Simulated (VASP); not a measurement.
# TaRu (P4mm) in VASP: single point with PBEsol

Aim: the single point of TaRu with PBEsol.

Everything below comes from runs of VASP 6.6.1. Logs are shortened: lines on timing, memory, paths and dates and some standing lists are left out, and cuts for length are marked.

### Step 1. The cell of the first run

Symmetry: P4mm, No. 99, tetragonal system. The conventional cell has a = 3.187 Å, b = 3.187 Å, c = 3.187 Å, α = 90.00°, β = 90.00°, γ = 90.00°. Within 3.6 Å of Ta (site symmetry 4mm) lie 8 Ru at 2.70 to 2.82 Å and 6 Ta at 3.19 Å. Within 3.6 Å of Ru (site symmetry 4mm) lie 8 Ta at 2.70 to 2.82 Å and 6 Ru at 3.19 Å.

### Step 2. Single point, PBEsol

INCAR reads:

```
PREC     = Accurate       # precision mode
ENCUT    = 500            # plane-wave cutoff, eV
EDIFF    = 1E-6           # SCF threshold, eV
ISMEAR   = 0              # smearing method
SIGMA    = 0.05           # smearing width, eV
LREAL    = False          # projectors in reciprocal space
LASPH    = True           # aspherical terms in the spheres
NELM     = 120            # most SCF steps
ALGO     = Normal         # electronic algorithm
ISIF     = 2              # what is computed and relaxed
LWAVE    = False          # write WAVECAR
LCHARG   = False          # write CHGCAR
GGA      = PS             # functional
NBANDS   = 20             # bands
GGA_COMPAT= False
```

KPOINTS reads:

```
Automatic mesh
0
Gamma
  10 10 10
```

POSCAR reads:

```
TaRu
1.0
    3.1870000000      0.0000000000      0.0000000000
    0.0000000000      3.1870000000      0.0000000000
    0.0000000000      0.0000000000      3.1870000000
Ta Ru
1 1
Direct
    0.5000000000      0.5000000000      0.5000000000
    0.0000000000      0.0313774710      0.0000000000
```

Potentials or basis: VASP PAW PBE potentials, release 64 (Ta_pv, Ru_pv).

Started as:

```bash
cat potpaw_PBE.64/Ta_pv/POTCAR potpaw_PBE.64/Ru_pv/POTCAR > POTCAR
mpirun -np 1 vasp_std > vasp.out
```

OUTCAR:

```text
PREC = Accurate
   ENCUT = 500
   EDIFF = 1E-6
   ISMEAR = 0
   LREAL = False
   LASPH = True
   NELM = 120
   ISIF = 2
   GGA = PS

 ion  position               nearest neighbor table
   1  0.500  0.500  0.500-   2 2.70   2 2.70   2 2.70   2 2.70   2 2.82   2 2.82   2 2.82   2 2.82

   2  0.000  0.031  0.000-   1 2.70   1 2.70   1 2.70   1 2.70   1 2.82   1 2.82   1 2.82   1 2.82

  LATTYP: Found a simple cubic cell.
 ALAT       =     3.1870000000

  Lattice vectors:

 A1 = (   3.1870000000,   0.0000000000,   0.0000000000)
 A2 = (   0.0000000000,   3.1870000000,   0.0000000000)
 A3 = (   0.0000000000,   0.0000000000,   3.1870000000)

Analysis of symmetry for initial positions (statically):
=====================================================================
 Subroutine PRICEL returns:
 Original cell was already a primitive cell.

 Routine SETGRP: Setting up the symmetry group for a
 simple cubic supercell.

 Subroutine GETGRP returns: Found  8 space group operations
 (whereof  8 operations were pure point group operations)
 out of a pool of 48 trial point group operations.

The static configuration has the point symmetry C_4v.

Analysis of symmetry for dynamics (positions and initial velocities):
=====================================================================
 Subroutine PRICEL returns:
 Original cell was already a primitive cell.

 Routine SETGRP: Setting up the symmetry group for a
 simple cubic supercell.

 Subroutine GETGRP returns: Found  8 space group operations
 (whereof  8 operations were pure point group operations)
 out of a pool of 48 trial point group operations.

The dynamic configuration has the point symmetry C_4v.

 Subroutine INISYM returns: Found  8 space group operations
 (whereof  8 operations are pure point group operations),
 and found     1 'primitive' translations

----------------------------------------------------------------------------------------

                                     Primitive cell

  volume of cell :      32.3703

  direct lattice vectors                    reciprocal lattice vectors
     3.187000000  0.000000000  0.000000000     0.313774710  0.000000000  0.000000000
     0.000000000  3.187000000  0.000000000     0.000000000  0.313774710  0.000000000
     0.000000000  0.000000000  3.187000000     0.000000000  0.000000000  0.313774710

  length of vectors
     3.187000000  3.187000000  3.187000000     0.313774710  0.313774710  0.313774710

  position of ions in fractional coordinates (direct lattice)
     0.500000000  0.500000000  0.500000000
     0.000000000  0.031377471  0.000000000

  ion indices of the primitive-cell ions
   primitive index   ion index
                 1           1
                 2           2

----------------------------------------------------------------------------------------

 KPOINTS: Automatic mesh

Automatic generation of k-mesh.
 Grid dimensions read from file:
 generate k-points for:   10   10   10

 Generating k-lattice:

  Cartesian coordinates                     Fractional coordinates (reciprocal lattice)
     0.031377471  0.000000000  0.000000000     0.100000000  0.000000000  0.000000000
     0.000000000  0.031377471  0.000000000     0.000000000  0.100000000  0.000000000
     0.000000000  0.000000000  0.031377471     0.000000000  0.000000000  0.100000000

  Length of vectors
     0.031377471  0.031377471  0.031377471

  Shift w.r.t. Gamma in fractional coordinates (k-lattice)
     0.000000000  0.000000000  0.000000000

 Subroutine IBZKPT returns following result:
 ===========================================

 Found    126 irreducible k-points:

 Following reciprocal coordinates:
            Coordinates               Weight
  0.000000  0.000000  0.000000      1.000000
  0.100000  0.000000  0.000000      4.000000
  0.000000  0.100000  0.000000      2.000000
  0.200000  0.000000  0.000000      4.000000
  0.000000  0.200000  0.000000      2.000000
  0.300000  0.000000  0.000000      4.000000
[... 16 lines left out ...]
  0.500000  0.100000  0.000000      4.000000
  0.000000  0.500000  0.100000      4.000000
 [... further k-points ...]
   k-points           NKPTS =    126   k-points in BZ     NKDIM =    126   number of bands    NBANDS=     20
   number of dos      NEDOS =    301   number of ions     NIONS =      2
   total plane-waves  NPLWV =  13824
   dimension x,y,z NGX =    24 NGY =   24 NGZ =   24
   dimension x,y,z NGXF=    48 NGYF=   48 NGZF=   48
   ions per type =               1   1
   NGX,Y,Z   is equivalent  to a cutoff of  12.52, 12.52, 12.52 a.u.
   NGXF,Y,Z  is equivalent  to a cutoff of  25.04, 25.04, 25.04 a.u.
 SYSTEM =  unknown system
   PREC   = accura    normal or accurate (medium, high low for compatibility)
   ISTART =      0    job   : 0-new  1-cont  2-samecut
   ICHARG =      2    charge: 1-file 2-atom 10-const
   ISPIN  =      1    spin polarized calculation?
   LNONCOLLINEAR =      F non collinear calculations
   LSORBIT =      F    spin-orbit coupling
   LASPH  =      T    aspherical Exc in radial PAW
   ENCUT  =  500.0 eV  36.75 Ry    6.06 a.u.   5.81  5.81  5.81*2*pi/ulx,y,z
   NELM   =    120;   NELMIN=  2; NELMDL= -5     # of ELM steps
   EDIFF  = 0.1E-05   stopping-criterion for ELM
   LREAL  =      F    real-space projection
   EDIFFG = 0.1E-04   stopping-criterion for IOM
   NSW    =      0    number of steps for IOM
   IBRION =     -1    ionic relax: 0-MD 1-quasi-New 2-CG
   NFREE  =      0    steps in history (QN), initial steepest desc. (CG)
   ISIF   =      2    stress and relaxation
   ISYM   =      2    0-nonsym 1-usesym 2-fastsym
   POTIM  = 0.5000    time-step for ionic-motion
   TEBEG  =    0.0;   TEEND  =   0.0 temperature during run
   PSTRESS=    0.0 pullay stress
   NELECT =      25.0000    total number of electrons
   NUPDOWN=      -1.0000    fix difference up-down
   EMIN   =  10.00;   EMAX   =-10.00  energy-range for DOS
   EFERMI =   0.00;   METHOD = LEGACY
   ISMEAR =     0;   SIGMA  =   0.05  broadening in eV -4-tet -1-fermi 0-gaus
   EFERMI_NEDOS =   21; number of points for ismear=-14 and -15
   IALGO  =     38    algorithm
   IMIX   =      4    mixing-type and parameters
     AMIX     =   0.40;   BMIX     =  1.00
     AMIX_MAG =   1.60;   BMIX_MAG =  1.00
  volume/ion in A,a.u.               =      16.19       109.22
  Fermi-wavevector in a.u.,A,eV,Ry     =   1.502010  2.838387 30.695199  2.256033
  Thomas-Fermi vector in A             =   2.613306
   LORBIT       =      0    0 simple, 1 ext, 2 COOP (PROOUT), +10 PAW based schemes
   GGA     = PS    functional components
   LHFCALC =     F    Hartree Fock is set to
   AEXX    =    0.0000 exact exchange contribution
   IVDW    =     0    specifies the selected vdW correction
   LEPSILON=     F    determine dielectric tensor
   LRPA    =     F    only Hartree local field effects (RPA)
 non-spin polarized calculation
 Gauss-broadening in eV      SIGMA  =   0.05
  energy-cutoff  :      500.00
  volume of cell :       32.37
 maximum number of plane-waves:       840
 NGX is ok and might be reduce to    24
   NGX = 11   NGY = 11   NGZ = 11

 number of electron      24.9999996 magnetization

 Free energy of the ion-electron system (eV)
  ---------------------------------------------------
  ext. energy  EPLUGINS =         0.00000000
  ---------------------------------------------------
  free energy    TOTEN  =       -23.16150839 eV

  energy without entropy =      -23.15721290  energy(sigma->0) =      -23.15936064

 E-fermi :   9.1171     XC(G=0): -13.2626

 val. band max:        9.1130132512   @ k =   0.1000   0.0000   0.4000
 cond. band min:       9.1191024267   @ k =   0.5000   0.5000   0.1000
 fundamental gap:      0.0060891755
 Fermi energy:         9.1171497976

 k-point     1 :       0.0000    0.0000    0.0000
  band No.  band energies     occupation
      1     -33.9732      2.00000
      2     -33.9732      2.00000
      3     -33.9668      2.00000
      4     -25.8729      2.00000
      5     -25.8644      2.00000
      6     -25.8644      2.00000
[... 12 lines left out ...]
     19      17.0693      0.00000
     20      17.2072      0.00000

 k-point     2 :       0.1000    0.0000    0.0000
  band No.  band energies     occupation
      1     -33.9820      2.00000
      2     -33.9714      2.00000
      3     -33.9652      2.00000
      4     -25.8957      2.00000
      5     -25.8727      2.00000
      6     -25.8645      2.00000
[... 12 lines left out ...]
     19      17.9985      0.00000
     20      18.0566      0.00000

 k-point     3 :       0.0000    0.1000    0.0000
  band No.  band energies     occupation
      1     -33.9756      2.00000
      2     -33.9715      2.00000
      3     -33.9715      2.00000
      4     -25.9042      2.00000
      5     -25.8644      2.00000
      6     -25.8644      2.00000
[... 12 lines left out ...]
     19      17.9810      0.00000
     20      17.9810      0.00000

 k-point     4 :       0.2000    0.0000    0.0000
  band No.  band energies     occupation
      1     -34.0049      2.00000
      2     -33.9669      2.00000
      3     -33.9610      2.00000
      4     -25.9770      2.00000
      5     -25.8722      2.00000
      6     -25.8648      2.00000
[... 12 lines left out ...]
     19      19.8048      0.00000
     20      19.8900      0.00000

 k-point     5 :       0.0000    0.2000    0.0000
  band No.  band energies     occupation
      1     -33.9986      2.00000
      2     -33.9671      2.00000
      3     -33.9671      2.00000
      4     -25.9853      2.00000
      5     -25.8643      2.00000
      6     -25.8643      2.00000
[... 12 lines left out ...]
     19      19.7836      0.00000
     20      19.8750      0.00000
[... 353 lines left out ...]
      6     -25.8617      2.00000
[... 12 lines left out ...]
     19      19.4388      0.00000
     20      22.0007      0.00000

 k-point    22 :       0.1000    0.0000    0.4000
  band No.  band energies     occupation
      1     -34.0567      2.00000
      2     -33.9681      2.00000
      3     -33.9504      2.00000
      4     -26.1477      2.00000
      5     -25.8895      2.00000
      6     -25.8686      2.00000
[... 12 lines left out ...]
     19      19.4388      0.00000
     20      22.0037      0.00000

 k-point    23 :       0.5000    0.1000    0.0000
  band No.  band energies     occupation
      1     -34.0655      2.00000
      2     -33.9615      2.00000
      3     -33.9540      2.00000
      4     -26.1767      2.00000
      5     -25.8945      2.00000
      6     -25.8627      2.00000
[... 12 lines left out ...]
     19      19.4386      0.00000
     20      22.0142      0.00000

 k-point    24 :       0.0000    0.5000    0.1000
  band No.  band energies     occupation
      1     -34.0593      2.00000
      2     -33.9671      2.00000
      3     -33.9546      2.00000
      4     -26.1846      2.00000
      5     -25.8876      2.00000
      6     -25.8614      2.00000
[... 12 lines left out ...]
     19      19.4386      0.00000
     20      22.0139      0.00000

 [... further k-points ...]

------------------------ aborting loop because EDIFF is reached ----------------------------------------

  FORCE on cell =-STRESS in cart. coord.  units (eV):
  Direction    XX          YY          ZZ          XY          YZ          ZX
  --------------------------------------------------------------------------------------
  -------------------------------------------------------------------------------------
  Total       -1.9303011     -2.3349599     -1.9303011      0.0000000      0.0000000      0.0000000
  in kB      -95.5409252   -115.5696566    -95.5409252      0.0000000      0.0000000      0.0000000
  external PRESSURE =    -102.2171690 kB  Pullay stress =       0.0000000 kB

 VOLUME and BASIS-vectors are now :
 -----------------------------------------------------------------------------
  energy-cutoff  :      500.00
  volume of cell :       32.37
      direct lattice vectors                 reciprocal lattice vectors
     3.187000000  0.000000000  0.000000000     0.313774710  0.000000000  0.000000000
     0.000000000  3.187000000  0.000000000     0.000000000  0.313774710  0.000000000
     0.000000000  0.000000000  3.187000000     0.000000000  0.000000000  0.313774710

 POSITION                                       TOTAL-FORCE (eV/Angst)
 -----------------------------------------------------------------------------------
      1.59350      1.59350      1.59350         0.000000      0.400902     -0.000000
      0.00000      0.10000      0.00000        -0.000000     -0.400902      0.000000
 -----------------------------------------------------------------------------------
    total drift:                                0.000000     -0.000016     -0.000000

  FREE ENERGIE OF THE ION-ELECTRON SYSTEM (eV)
  ---------------------------------------------------
  free  energy   TOTEN  =       -23.1615083869 eV

  energy  without entropy=      -23.1572128963  energy(sigma->0) =      -23.15936064
```

Run time: 30 s. Hardware: 1 thread of Intel Xeon (Emerald Rapids), shared host; peak memory 0.2 GiB.

Results:

```
Free energy            : -23.1615 eV
Pressure               : -10.2 GPa
Largest force          : 0.401 eV/Å
Band gap on the k mesh : zero (an odd number of electrons rules out a gap without spin polarisation)
```

Forces on the atoms (eV/Å):
```
Ta   0.000  0.401  0.000
Ru   0.000 -0.401  0.000
```

Stress tensor (GPa, compression positive):
```
 -9.55   0.00   0.00
  0.00 -11.56   0.00
  0.00   0.00  -9.55
```

Caveat: the cell stands under tension; the PAW data sets were made with another functional, which shifts forces and pressure a little; spin-orbit coupling is left out, which moves the levels of the heavy elements.
